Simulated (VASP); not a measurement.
# LiMg2 (R32) in VASP: single point with LDA

Aim: the single point of LiMg2 with LDA.

Everything below comes from runs of VASP 6.6.1. Logs are shortened: lines on timing, memory, paths and dates and some standing lists are left out, and cuts for length are marked.

## 1. The cell of the first run

The structure is trigonal, space group R32 (No. 155). The conventional cell has a = 5.467 Å, b = 5.467 Å, c = 15.114 Å, α = 90.00°, β = 90.00°, γ = 120.00°. Li (site symmetry 3) is surrounded by 9 Mg at 3.10 to 3.16 Å and 3 Li at 3.16 Å. Mg (site symmetry 2) has 4 Li at 3.10 to 3.11 Å and 8 Mg at 3.11 to 3.17 Å as nearest neighbours. Mg (site symmetry 32) is surrounded by 6 Mg at 3.11 Å and 6 Li at 3.16 Å.

The cell comes from a database or a generator and needn't be the stable form of this composition.

## 2. Single point, LDA

The input, INCAR:

```
SYSTEM = LiMg2
  ALGO = Normal
  EDIFF = 1E-7
  ENCUT = 520
  ISIF = 2
  ISMEAR = 0
  LASPH = .TRUE.
  LCHARG = .FALSE.
  LREAL = .FALSE.
  LWAVE = .FALSE.
  NBANDS = 16
  NELM = 100
  PREC = Accurate
  SIGMA = 0.1
```

The input, KPOINTS:

```
k-points
0
G
  9 9 9
  0 0 0
```

The input, POSCAR:

```
LiMg2
1.0
    2.7336962420      1.5783002612      5.0381449162
   -2.7336962420      1.5783002612      5.0381449162
    0.0000000000     -3.1566005224      5.0381449162
Li Mg
2 4
Direct
    0.8333802494      0.8333802494      0.8333802494
    0.1666197506      0.1666197506      0.1666197506
    0.3301407178      0.0000000000      0.6698592822
    0.0000000000      0.6698592822      0.3301407178
    0.5000000000      0.5000000000      0.5000000000
    0.6698592822      0.3301407178      0.0000000000
```

Potentials or basis: VASP PAW LDA potentials, release 64 (Li_sv, Mg).

Started as:

```sh
$ cat potpaw_LDA.64/Li_sv/POTCAR potpaw_LDA.64/Mg/POTCAR > POTCAR
$ mpirun -np 1 vasp_std > vasp.out
```

OUTCAR:

```text
SYSTEM = LiMg2
   EDIFF = 1E-7
   ENCUT = 520
   ISIF = 2
   ISMEAR = 0
   LASPH = .TRUE.
   LREAL = .FALSE.
   NELM = 100
   PREC = Accurate

 ion  position               nearest neighbor table
   1  0.833  0.833  0.833-   3 3.10   4 3.10   6 3.10   4 3.11   6 3.11   3 3.11
   2  0.167  0.167  0.167-   3 3.10   4 3.10   6 3.10   3 3.11   6 3.11   4 3.11
   3  0.330  0.000  0.670-   1 3.10   2 3.10   5 3.11   5 3.11   2 3.11   1 3.11   4 3.13   6 3.13
                             6 3.17   4 3.17   4 3.17   6 3.17
   4  0.000  0.670  0.330-   1 3.10   2 3.10   5 3.11   5 3.11   1 3.11   2 3.11   3 3.13   6 3.13
                             6 3.17   3 3.17   3 3.17   6 3.17
   5  0.500  0.500  0.500-   4 3.11   3 3.11   6 3.11   6 3.11   3 3.11   4 3.11
   6  0.670  0.330  0.000-   1 3.10   2 3.10   5 3.11   5 3.11   1 3.11   2 3.11   4 3.13   3 3.13
                             4 3.17   3 3.17   3 3.17   4 3.17

  LATTYP: Found a trigonal (rhomboedric) cell.
 ALAT       =     5.9453369168
 COS(alpha) =     0.5771585380

  Lattice vectors:

 A1 = (   2.7336962420,   1.5783002612,   5.0381449162)
 A2 = (  -2.7336962420,   1.5783002612,   5.0381449162)
 A3 = (   0.0000000000,  -3.1566005224,   5.0381449162)

Analysis of symmetry for initial positions (statically):
=====================================================================
 Subroutine PRICEL returns:
 Original cell was already a primitive cell.

 Routine SETGRP: Setting up the symmetry group for a
 trigonal (rhombohedral) supercell.

 Subroutine GETGRP returns: Found  6 space group operations
 (whereof  6 operations were pure point group operations)
 out of a pool of 12 trial point group operations.

The static configuration has the point symmetry D_3 .

Analysis of symmetry for dynamics (positions and initial velocities):
=====================================================================
 Subroutine PRICEL returns:
 Original cell was already a primitive cell.

 Routine SETGRP: Setting up the symmetry group for a
 trigonal (rhombohedral) supercell.

 Subroutine GETGRP returns: Found  6 space group operations
 (whereof  6 operations were pure point group operations)
 out of a pool of 12 trial point group operations.

The dynamic configuration has the point symmetry D_3 .

 Subroutine INISYM returns: Found  6 space group operations
 (whereof  6 operations are pure point group operations),
 and found     1 'primitive' translations

----------------------------------------------------------------------------------------

                                     Primitive cell

  volume of cell :     130.4253

  direct lattice vectors                    reciprocal lattice vectors
     2.733696242  1.578300261  5.038144916     0.182902545  0.105598834  0.066161918
    -2.733696242  1.578300261  5.038144916    -0.182902545  0.105598834  0.066161918
     0.000000000 -3.156600522  5.038144916     0.000000000 -0.211197667  0.066161918

  length of vectors
     5.945336917  5.945336917  5.945336917     0.221318445  0.221318445  0.221318445

  position of ions in fractional coordinates (direct lattice)
     0.833380249  0.833380249  0.833380249
     0.166619751  0.166619751  0.166619751
     0.330140718  1.000000000  0.669859282
     1.000000000  0.669859282  0.330140718
     0.500000000  0.500000000  0.500000000
     0.669859282  0.330140718  0.000000000

  ion indices of the primitive-cell ions
   primitive index   ion index
                 1           1
                 2           2
                 3           3
                 4           4
                 5           5
                 6           6

----------------------------------------------------------------------------------------

 KPOINTS: k-points

Automatic generation of k-mesh.
 Grid dimensions read from file:
 generate k-points for:    9    9    9

 Generating k-lattice:

  Cartesian coordinates                     Fractional coordinates (reciprocal lattice)
     0.020322505  0.011733204  0.007351324     0.111111111 -0.000000000  0.000000000
    -0.020322505  0.011733204  0.007351324    -0.000000000  0.111111111  0.000000000
     0.000000000 -0.023466407  0.007351324     0.000000000  0.000000000  0.111111111

  Length of vectors
     0.024590938  0.024590938  0.024590938

  Shift w.r.t. Gamma in fractional coordinates (k-lattice)
     0.000000000  0.000000000  0.000000000

 Subroutine IBZKPT returns following result:
 ===========================================

 Found     85 irreducible k-points:

 Following reciprocal coordinates:
            Coordinates               Weight
  0.000000  0.000000  0.000000      1.000000
  0.111111 -0.000000  0.000000      6.000000
  0.222222 -0.000000  0.000000      6.000000
  0.333333  0.000000  0.000000      6.000000
  0.444444 -0.000000  0.000000      6.000000
  0.111111  0.111111  0.000000      6.000000
[... 16 lines left out ...]
 -0.333333  0.333333  0.000000      6.000000
  0.444444  0.444444  0.000000      6.000000
 [... further k-points ...]
   k-points           NKPTS =     85   k-points in BZ     NKDIM =     85   number of bands    NBANDS=     16
   number of dos      NEDOS =    301   number of ions     NIONS =      6
   total plane-waves  NPLWV = 110592
   dimension x,y,z NGX =    48 NGY =   48 NGZ =   48
   dimension x,y,z NGXF=    96 NGYF=   96 NGZF=   96
   ions per type =               2   4
   NGX,Y,Z   is equivalent  to a cutoff of  13.42, 13.42, 13.42 a.u.
   NGXF,Y,Z  is equivalent  to a cutoff of  26.84, 26.84, 26.84 a.u.
 SYSTEM =  LiMg2
   PREC   = accura    normal or accurate (medium, high low for compatibility)
   ISTART =      0    job   : 0-new  1-cont  2-samecut
   ICHARG =      2    charge: 1-file 2-atom 10-const
   ISPIN  =      1    spin polarized calculation?
   LNONCOLLINEAR =      F non collinear calculations
   LSORBIT =      F    spin-orbit coupling
   LASPH  =      T    aspherical Exc in radial PAW
   ENCUT  =  520.0 eV  38.22 Ry    6.18 a.u.  11.05 11.05 11.05*2*pi/ulx,y,z
   NELM   =    100;   NELMIN=  2; NELMDL= -5     # of ELM steps
   EDIFF  = 0.1E-06   stopping-criterion for ELM
   LREAL  =      F    real-space projection
   EDIFFG = 0.1E-05   stopping-criterion for IOM
   NSW    =      0    number of steps for IOM
   IBRION =     -1    ionic relax: 0-MD 1-quasi-New 2-CG
   NFREE  =      0    steps in history (QN), initial steepest desc. (CG)
   ISIF   =      2    stress and relaxation
   ISYM   =      2    0-nonsym 1-usesym 2-fastsym
   POTIM  = 0.5000    time-step for ionic-motion
   TEBEG  =    0.0;   TEEND  =   0.0 temperature during run
   PSTRESS=    0.0 pullay stress
   NELECT =      14.0000    total number of electrons
   NUPDOWN=      -1.0000    fix difference up-down
   EMIN   =  10.00;   EMAX   =-10.00  energy-range for DOS
   EFERMI =   0.00;   METHOD = LEGACY
   ISMEAR =     0;   SIGMA  =   0.10  broadening in eV -4-tet -1-fermi 0-gaus
   EFERMI_NEDOS =   21; number of points for ismear=-14 and -15
   IALGO  =     38    algorithm
   IMIX   =      4    mixing-type and parameters
     AMIX     =   0.40;   BMIX     =  1.00
     AMIX_MAG =   1.60;   BMIX_MAG =  1.00
  volume/ion in A,a.u.               =      21.74       146.69
  Fermi-wavevector in a.u.,A,eV,Ry     =   0.778031  1.470265  8.236046  0.605332
  Thomas-Fermi vector in A             =   1.880842
   LORBIT       =      0    0 simple, 1 ext, 2 COOP (PROOUT), +10 PAW based schemes
   GGA     = CA    functional components
   LHFCALC =     F    Hartree Fock is set to
   AEXX    =    0.0000 exact exchange contribution
   IVDW    =     0    specifies the selected vdW correction
   LEPSILON=     F    determine dielectric tensor
   LRPA    =     F    only Hartree local field effects (RPA)
 non-spin polarized calculation
 Gauss-broadening in eV      SIGMA  =   0.10
  energy-cutoff  :      520.00
  volume of cell :      130.43
 maximum number of plane-waves:      3567
 NGX is ok and might be reduce to    48
   NGX = 23   NGY = 23   NGZ = 23

 number of electron      14.0000001 magnetization

 Free energy of the ion-electron system (eV)
  ---------------------------------------------------
  ext. energy  EPLUGINS =         0.00000000
  ---------------------------------------------------
  free energy    TOTEN  =       -11.52528508 eV

  energy without entropy =      -11.51134061  energy(sigma->0) =      -11.51831285

 E-fermi :   1.8451     XC(G=0):  -8.2712

 val. band max:        1.8405767630   @ k =  -0.2222   0.2222   0.1111
 cond. band min:       1.8712878858   @ k =  -0.2222   0.1111  -0.0000
 fundamental gap:      0.0307111229
 Fermi energy:         1.8450960486

 k-point     1 :       0.0000    0.0000    0.0000
  band No.  band energies     occupation
      1     -43.5806      2.00000
      2     -43.5735      2.00000
      3      -4.2408      2.00000
      4       0.8515      2.00000
      5       1.8010      1.46749
      6       2.4038      0.00000
[... 8 lines left out ...]
     15       4.7722      0.00000
     16       5.3491      0.00000

 k-point     2 :       0.1111   -0.0000    0.0000
  band No.  band energies     occupation
      1     -43.5804      2.00000
      2     -43.5737      2.00000
      3      -4.1566      2.00000
      4       0.7672      2.00000
      5       1.1525      2.00000
      6       1.7963      1.51018
[... 8 lines left out ...]
     15       5.5940      0.00000
     16       5.9915      0.00000

 k-point     3 :       0.2222   -0.0000    0.0000
  band No.  band energies     occupation
      1     -43.5799      2.00000
      2     -43.5743      2.00000
      3      -3.9051      2.00000
      4      -0.1282      2.00000
      5       0.8374      2.00000
      6       1.4540      2.00000
[... 8 lines left out ...]
     15       6.6321      0.00000
     16       7.0374      0.00000

 k-point     4 :       0.3333    0.0000    0.0000
  band No.  band energies     occupation
      1     -43.5792      2.00000
      2     -43.5750      2.00000
      3      -3.4914      2.00000
      4      -1.1715      2.00000
      5       0.8771      2.00000
      6       1.2049      2.00000
[... 8 lines left out ...]
     15       7.8207      0.00000
     16       8.2506      0.00000

 k-point     5 :       0.4444   -0.0000    0.0000
  band No.  band energies     occupation
      1     -43.5784      2.00000
      2     -43.5757      2.00000
      3      -2.9505      2.00000
      4      -2.0338      2.00000
      5       1.0065      2.00000
      6       1.0806      2.00000
[... 8 lines left out ...]
     15       7.4408      0.00000
     16       8.0132      0.00000

 k-point     6 :       0.1111    0.1111    0.0000
  band No.  band energies     occupation
      1     -43.5804      2.00000
      2     -43.5737      2.00000
      3      -4.1366      2.00000
      4       0.5299      2.00000
      5       1.4002      2.00000
      6       1.6254      1.99811
[... 8 lines left out ...]
     15       5.1855      0.00000
     16       6.0886      0.00000
[... 267 lines left out ...]
 k-point    21 :       0.4444    0.3333    0.0000
  band No.  band energies     occupation
      1     -43.5786      2.00000
      2     -43.5756      2.00000
      3      -2.9247      2.00000
      4      -1.1238      2.00000
      5      -0.5274      2.00000
      6       0.0647      2.00000
[... 8 lines left out ...]
     15       7.3432      0.00000
     16       7.5877      0.00000

 k-point    22 :      -0.4444    0.3333   -0.0000
  band No.  band energies     occupation
      1     -43.5779      2.00000
      2     -43.5763      2.00000
      3      -2.4094      2.00000
      4      -1.5288      2.00000
      5      -1.2081      2.00000
      6       0.0977      2.00000
[... 8 lines left out ...]
     15       7.7763      0.00000
     16       8.1560      0.00000

 k-point    23 :      -0.3333    0.3333    0.0000
  band No.  band energies     occupation
      1     -43.5771      2.00000
      2     -43.5771      2.00000
      3      -2.3016      2.00000
      4      -1.5666      2.00000
      5      -1.4752      2.00000
      6       0.3440      2.00000
[... 8 lines left out ...]
     15       7.7823      0.00000
     16       8.1870      0.00000

 k-point    24 :       0.4444    0.4444    0.0000
  band No.  band energies     occupation
      1     -43.5784      2.00000
      2     -43.5758      2.00000
      3      -2.6106      2.00000
      4      -1.6581      2.00000
      5      -0.3561      2.00000
      6       0.3371      2.00000
[... 8 lines left out ...]
     15       7.2374      0.00000
     16       7.6221      0.00000

 [... further k-points ...]

------------------------ aborting loop because EDIFF is reached ----------------------------------------

  FORCE on cell =-STRESS in cart. coord.  units (eV):
  Direction    XX          YY          ZZ          XY          YZ          ZX
  --------------------------------------------------------------------------------------
  -------------------------------------------------------------------------------------
  Total       -1.6101259     -1.6101259     -1.6427683      0.0000000      0.0000000      0.0000000
  in kB      -19.7791954    -19.7791954    -20.1801830      0.0000000      0.0000000      0.0000000
  external PRESSURE =     -19.9128579 kB  Pullay stress =       0.0000000 kB

 VOLUME and BASIS-vectors are now :
 -----------------------------------------------------------------------------
  energy-cutoff  :      520.00
  volume of cell :      130.43
      direct lattice vectors                 reciprocal lattice vectors
     2.733696242  1.578300261  5.038144916     0.182902545  0.105598834  0.066161918
    -2.733696242  1.578300261  5.038144916    -0.182902545  0.105598834  0.066161918
     0.000000000 -3.156600522  5.038144916     0.000000000 -0.211197667  0.066161918

 POSITION                                       TOTAL-FORCE (eV/Angst)
 -----------------------------------------------------------------------------------
      0.00000      0.00000     12.59607         0.000000     -0.000000     -0.003066
      0.00000      0.00000      2.51836         0.000000      0.000000      0.003066
      0.90250     -1.59342      5.03814         0.004739      0.008208      0.000000
     -1.83119      0.01512      5.03814         0.004739     -0.008208      0.000000
      0.00000      0.00000      7.55722         0.000000      0.000000      0.000000
      0.92869      1.57830      5.03814        -0.009478     -0.000000     -0.000000
 -----------------------------------------------------------------------------------
    total drift:                               -0.000000      0.000000     -0.000000

  FREE ENERGIE OF THE ION-ELECTRON SYSTEM (eV)
  ---------------------------------------------------
  free  energy   TOTEN  =       -11.5252850840 eV

  energy  without entropy=      -11.5113406127  energy(sigma->0) =      -11.51831285
```

Wall time 3.5 min (1 thread of AMD EPYC 7R43 (Zen 3), shared host); peak memory 0.32 GiB.

What came out:

```yaml
Free_energy: -11.5253 eV
Largest_force: 0.009 eV/Å
Band_gap_on_the_k_mesh: none (metal or under the smearing width)
```

Forces in eV/Å, atoms in the order of the input:
```
Li   0.000  0.000 -0.003
Li   0.000  0.000  0.003
Mg   0.005  0.008  0.000
Mg   0.005 -0.008  0.000
Mg   0.000  0.000  0.000
Mg  -0.009  0.000  0.000
```

Levels at points of the mesh, in eV from the Fermi level:
```csv
k point,band 5,band 6,band 7,band 8,band 9,band 10
"(0.00, 0.00, 0.00)",-0.04,0.56,0.56,0.56,0.65,0.75
```

Caveat: the cutoff is under 1.25 times the usual one of these potentials, so pressure, stress and relaxed cells hold a basis-set (Pulay) error.
